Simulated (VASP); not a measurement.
# Tl3Zn (Pm-3m) in VASP: vibrations by perturbation theory with PBEsol

Aim: the vibrations by perturbation theory of Tl3Zn with PBEsol.

Program: VASP 6.6.1. These are calculated values, not measurements. Logs are shortened: lines on timing, memory, paths and dates and some standing lists are left out, and cuts for length are marked.

### 1 The cell of the first run

Symmetry: Pm-3m, No. 221, cubic system. The conventional cell has a = 4.801 Å, b = 4.801 Å, c = 4.801 Å, α = 90.00°, β = 90.00°, γ = 90.00°. Zn (site symmetry m-3m) has 12 Tl at 3.39 Å within 4.5 Å. Tl (site symmetry 4/mmm) has 4 Zn at 3.39 Å and 8 Tl at 3.39 Å within 4.5 Å.

### 2 Vibrations by perturbation theory, PBEsol

The input, INCAR:

```
SYSTEM = Tl3Zn
PREC     = Accurate       ! precision mode
ENCUT    = 520            ! plane-wave cutoff, eV
EDIFF    = 1E-8           ! SCF threshold, eV
ISMEAR   = 1              ! smearing method
SIGMA    = 0.1            ! smearing width, eV
LREAL    = .False.        ! projectors in reciprocal space
LASPH    = .True.         ! aspherical terms in the spheres
NELM     = 100            ! most SCF steps
ALGO     = Normal         ! electronic algorithm
ISIF     = 2              ! what is computed and relaxed
LWAVE    = .False.        ! write WAVECAR
LCHARG   = .False.        ! write CHGCAR
GGA      = PS             ! functional
IBRION   = 8              ! ionic algorithm
NSW      = 1              ! ionic steps
```

The input, KPOINTS:

```
regular mesh
0
Gamma
  6 6 6
  0 0 0
```

The input, POSCAR:

```
Tl3Zn
1.0
    4.8009890000      0.0000000000      0.0000000000
    0.0000000000      4.8009890000      0.0000000000
    0.0000000000      0.0000000000      4.8009890000
Zn Tl
1 3
Direct
    0.0000000000      0.0000000000      0.0000000000
    0.5000000000      0.0000000000      0.5000000000
    0.5000000000      0.5000000000      0.0000000000
    0.0000000000      0.5000000000      0.5000000000
```

Potentials or basis: VASP PAW PBE potentials, release 64 (Zn, Tl_d).

Started as:

```bash
$ cat potpaw_PBE.64/Zn/POTCAR potpaw_PBE.64/Tl_d/POTCAR > POTCAR
$ mpirun -np 1 vasp_std > vasp.out
```

OUTCAR:

```text
SYSTEM = Tl3Zn
   PREC = Accurate
   ENCUT = 520
   EDIFF = 1E-8
   ISMEAR = 1
   LREAL = .False.
   LASPH = .True.
   NELM = 100
   ISIF = 2
   GGA = PS
   IBRION = 8
   NSW = 1

 ion  position               nearest neighbor table
   1  0.000  0.000  0.000-   2 3.39   3 3.39   4 3.39   2 3.39   4 3.39   3 3.39   4 3.39   4 3.39
                             2 3.39   3 3.39   2 3.39   3 3.39
   2  0.500  0.000  0.500-   1 3.39   3 3.39   4 3.39   1 3.39   3 3.39   3 3.39   4 3.39   3 3.39
                             1 3.39   4 3.39   1 3.39   4 3.39
   3  0.500  0.500  0.000-   1 3.39   2 3.39   4 3.39   2 3.39   4 3.39   1 3.39   2 3.39   2 3.39
                             1 3.39   4 3.39   4 3.39   1 3.39
   4  0.000  0.500  0.500-   1 3.39   2 3.39   3 3.39   1 3.39   3 3.39   1 3.39   2 3.39   1 3.39
                             2 3.39   3 3.39   3 3.39   2 3.39

  LATTYP: Found a simple cubic cell.
 ALAT       =     4.8009890000

  Lattice vectors:

 A1 = (   4.8009890000,   0.0000000000,   0.0000000000)
 A2 = (   0.0000000000,   4.8009890000,   0.0000000000)
 A3 = (   0.0000000000,   0.0000000000,   4.8009890000)

Analysis of symmetry for initial positions (statically):
=====================================================================
 Subroutine PRICEL returns:
 Original cell was already a primitive cell.

 Routine SETGRP: Setting up the symmetry group for a
 simple cubic supercell.

 Subroutine GETGRP returns: Found 48 space group operations
 (whereof 48 operations were pure point group operations)
 out of a pool of 48 trial point group operations.

The static configuration has the point symmetry O_h .

Analysis of symmetry for dynamics (positions and initial velocities):
=====================================================================
 Subroutine PRICEL returns:
 Original cell was already a primitive cell.

[... 862 lines left out ...]
------------------------ aborting loop because EDIFF is reached ----------------------------------------

[... ionic steps 5 to 6 ...]

--------------------------------------- Ionic step        7  -------------------------------------------

------------------------ aborting loop because EDIFF is reached ----------------------------------------

--------------------------------------- Ionic step        8  -------------------------------------------

 Free energy of the ion-electron system (eV)
  ---------------------------------------------------
  ---------------------------------------------------
  free energy    TOTEN  =        -0.34333981 eV

  energy without entropy =       -0.34333980

------------------------ aborting loop because EDIFF is reached ----------------------------------------

 INTERNAL STRAIN TENSOR  FOR ION    2  DIRECTION 2   (eV/Angst):
 -----------------------------------------------------------------------------
    -0.00311 -0.00000  0.00000
    -0.00000  0.02173  0.00000
     0.00000  0.00000 -0.00311

 INTERNAL STRAIN TENSOR FOR ION    4 for displacements in x,y,z  (eV/Angst):
          X           Y           Z          XY          YZ          ZX
  --------------------------------------------------------------------------------
  x     0.00000     0.00000     0.00000     0.00000     0.00000     0.00000
  y     0.00000     0.00000     0.00000     0.00000     0.00000     0.00000
  z     0.00000     0.00000     0.00000     0.00000     0.00000     0.00000

 SECOND DERIVATIVES (NOT SYMMETRIZED)
 ------------------------------------
               1X          1Y          1Z          2X          2Y          2Z          3X          3Y          3Z          4X          4Y          4Z
  1X    -0.587685    0.000000    0.000000    0.420103   -0.000000    0.000000    0.420103    0.000000    0.000000   -0.252521    0.000000    0.000000
  1Y     0.000000   -0.587685   -0.000000    0.000000   -0.252521   -0.000000    0.000000    0.420103   -0.000000   -0.000000    0.420103   -0.000000
  1Z    -0.000000   -0.000000   -0.587685   -0.000000   -0.000000    0.420103    0.000000    0.000000   -0.252521   -0.000000   -0.000000    0.420103
  2X     0.400019    0.000000    0.000000   -1.452042    0.000000    0.000000   -0.534084    0.000000    0.000000    1.586107    0.000000    0.000000
  2Y    -0.000000   -0.267978    0.000000   -0.000000   -2.901485    0.000000    0.000000    1.584732   -0.000000   -0.000000    1.584732   -0.000000
  2Z     0.000000    0.000000    0.400019    0.000000    0.000000   -1.452042    0.000000    0.000000    1.586107    0.000000    0.000000   -0.534084
  3X     0.400019    0.000000    0.000000   -0.534084    0.000000    0.000000   -1.452042    0.000000    0.000000    1.586107    0.000000    0.000000
  3Y     0.000000    0.400019    0.000000    0.000000    1.586107    0.000000    0.000000   -1.452042    0.000000    0.000000   -0.534084    0.000000
  3Z     0.000000   -0.000000   -0.267978    0.000000   -0.000000    1.584732    0.000000   -0.000000   -2.901485   -0.000000    0.000000    1.584732
  4X    -0.267978   -0.000000    0.000000    1.584732   -0.000000   -0.000000    1.584732    0.000000   -0.000000   -2.901485   -0.000000    0.000000
  4Y     0.000000    0.400019    0.000000    0.000000    1.586107    0.000000    0.000000   -0.534084    0.000000    0.000000   -1.452042    0.000000
  4Z     0.000000    0.000000    0.400019    0.000000    0.000000   -0.534084    0.000000    0.000000    1.586107    0.000000    0.000000   -1.452042

 Eigenvectors and eigenvalues of the dynamical matrix
 ----------------------------------------------------

   1 f  =    2.457745 THz    15.442467 2PiTHz   81.981546 cm-1    10.164412 meV
             X         Y         Z           dx          dy          dz
      0.000000  0.000000  0.000000     0.302136   -0.017373    0.000000
      2.400495  0.000000  2.400495    -0.442319   -0.041229    0.000000
      2.400495  2.400495  0.000000    -0.442319    0.025433   -0.000000
      0.000000  2.400495  2.400495     0.717026    0.025433    0.000000
[... 71 lines left out ...]
  12 f/i=    0.023153 THz     0.145476 2PiTHz    0.772309 cm-1     0.095754 meV
             X         Y         Z           dx          dy          dz
      0.000000  0.000000  0.000000    -0.221986    0.192802    0.028188
      2.400495  0.000000  2.400495    -0.413502    0.361851    0.052507
      2.400495  2.400495  0.000000    -0.413502    0.359140    0.052903
      0.000000  2.400495  2.400495    -0.416623    0.359140    0.052507

--------------------------------------------------------------------------------------------------------

 ELASTIC MODULI CONTR FROM IONIC RELAXATION (kBar)
 Direction    XX          YY          ZZ          XY          YZ          ZX
 --------------------------------------------------------------------------------
 XX           0.0000      0.0000      0.0000      0.0000      0.0000      0.0000
 YY           0.0000      0.0000      0.0000      0.0000      0.0000      0.0000
 ZZ           0.0000      0.0000      0.0000      0.0000      0.0000      0.0000
 XY           0.0000      0.0000      0.0000      0.0000      0.0000      0.0000
 YZ           0.0000      0.0000      0.0000      0.0000      0.0000      0.0000
 ZX           0.0000      0.0000      0.0000      0.0000      0.0000      0.0000
 --------------------------------------------------------------------------------
```

OSZICAR:

```text
N       E                     dE             d eps       ncg     rms          rms(c)
DAV:   1     0.357951854919E+03    0.35795E+03   -0.26246E+04  1200   0.178E+03
DAV:   2     0.907083344640E+01   -0.34888E+03   -0.33903E+03  1224   0.403E+02
DAV:   3    -0.874406806654E+01   -0.17815E+02   -0.17527E+02  1326   0.911E+01
DAV:   4    -0.898122217244E+01   -0.23715E+00   -0.23258E+00  1320   0.939E+00
[... 55 lines left out ...]
RMM:   9    -0.343339845987E+00    0.52324E-06   -0.18788E-08  3978   0.752E-05    0.568E-06
RMM:  10    -0.343339833586E+00    0.12401E-07   -0.62175E-09  3818   0.301E-05    0.272E-06
RMM:  11    -0.343339809660E+00    0.23926E-07    0.12288E-08  3358   0.198E-05    0.118E-06
RMM:  12    -0.343339806319E+00    0.33409E-08   -0.89495E-09  2450   0.167E-05    0.300E-07
 Linear response finished
```

stdout:

```text
POSCAR found type information on POSCAR ZnTl
 POSCAR found :  2 types and       4 ions
 scaLAPACK will be used
 -----------------------------------------------------------------------------
|                                                                             |
|                                                                             |
|     You enforced a specific xc type in the INCAR file but a different       |
|     I HOPE YOU KNOW WHAT YOU ARE DOING!                                     |
|                                                                             |
 -----------------------------------------------------------------------------

 LDA part: xc-table for (Slater+PW92), standard interpolation
 POSCAR, INCAR and KPOINTS ok, starting setup
 FFT: planning ... GRIDC
 FFT: planning ... GRID_SOFT
 FFT: planning ... GRID
 WAVECAR not read
 entering main loop
 Linear response reoptimize wavefunctions to high precision
 Linear response DOF=           3
 Linear response progress:
 first order change of Fermi-energy  -0.18386E-03
 force on displaced ion       1 direction 1 :  -0.588   0.000   0.000
 Linear response progress:
 first order change of Fermi-energy   0.35977E-03
 force on displaced ion       2 direction 1 :  -1.452   0.000   0.000
 Linear response progress:
 first order change of Fermi-energy  -0.94597E-03
 force on displaced ion       2 direction 2 :   0.000  -2.901   0.000
 Linear response finished
```

Run time: 15 min. Hardware: 1 thread of Intel Xeon 8259CL, shared host; peak memory 0.56 GiB.

What came out:

* Highest phonon frequency at Γ: 82 cm⁻¹

Phonon frequencies in cm⁻¹ (negative: imaginary):
```csv
q point,frequencies
"(0.000, 0.000, 0.000)",-1 -1 -1 35 35 35 47 47 47 82 82 82
```

Caveat: the cell stands under pressure or tension, which shifts response properties; spin-orbit coupling is left out, which moves the levels of the heavy elements.
